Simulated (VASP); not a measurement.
RePt3, 4 atoms in the cell. It takes space group Pm-3m (No. 221, cubic). Conventional cell: a = 3.884 Å, b = 3.884 Å, c = 3.884 Å, α = 90.00°, β = 90.00°, γ = 90.00°. Re (site symmetry m-3m) is surrounded by 12 Pt at 2.75 Å. Around Pt (site symmetry 4/mmm) lie 4 Re at 2.75 Å and 8 Pt at 2.75 Å. The cell comes from a database or a generator and needn't be the stable form of this composition. The cell isn't the ideal one: Ir replaced by Re, lengths x 1.011, strained and moved within the space group.

| Property | Result |
| --- | --- |
| Program | VASP 6.6.1 |
| Task | single point |
| Functional | PBEsol |
| Potentials or basis | VASP PAW PBE potentials, release 64 (Re, Pt) |
| Cutoff | 520 eV |
| k mesh | 12 × 12 × 12 |
| Occupations | gaussian, width 0.1 eV |
| Spin | no spin polarisation |
| Dipole correction | no |
| Further INCAR settings | ALGO = Fast; EDIFF = 1e-06; NBANDS = 26 |

Potentials or basis: VASP PAW PBE potentials, release 64 (Re, Pt).

Run with:

```bash
$ cat potpaw_PBE.64/Re/POTCAR potpaw_PBE.64/Pt/POTCAR > POTCAR
$ mpirun -np 1 vasp_std > vasp.out
```

Hardware: 1 thread of AMD EPYC 9R45 (Zen 5) (shared host).

**Question.** Estimate the wall time of this run.

**Answer.** Wall time 79 s on 1 thread of AMD EPYC 9R45 (Zen 5), with other jobs on the host, peak memory 0.22 GiB. Counts: scf iterations 15, k points 84.
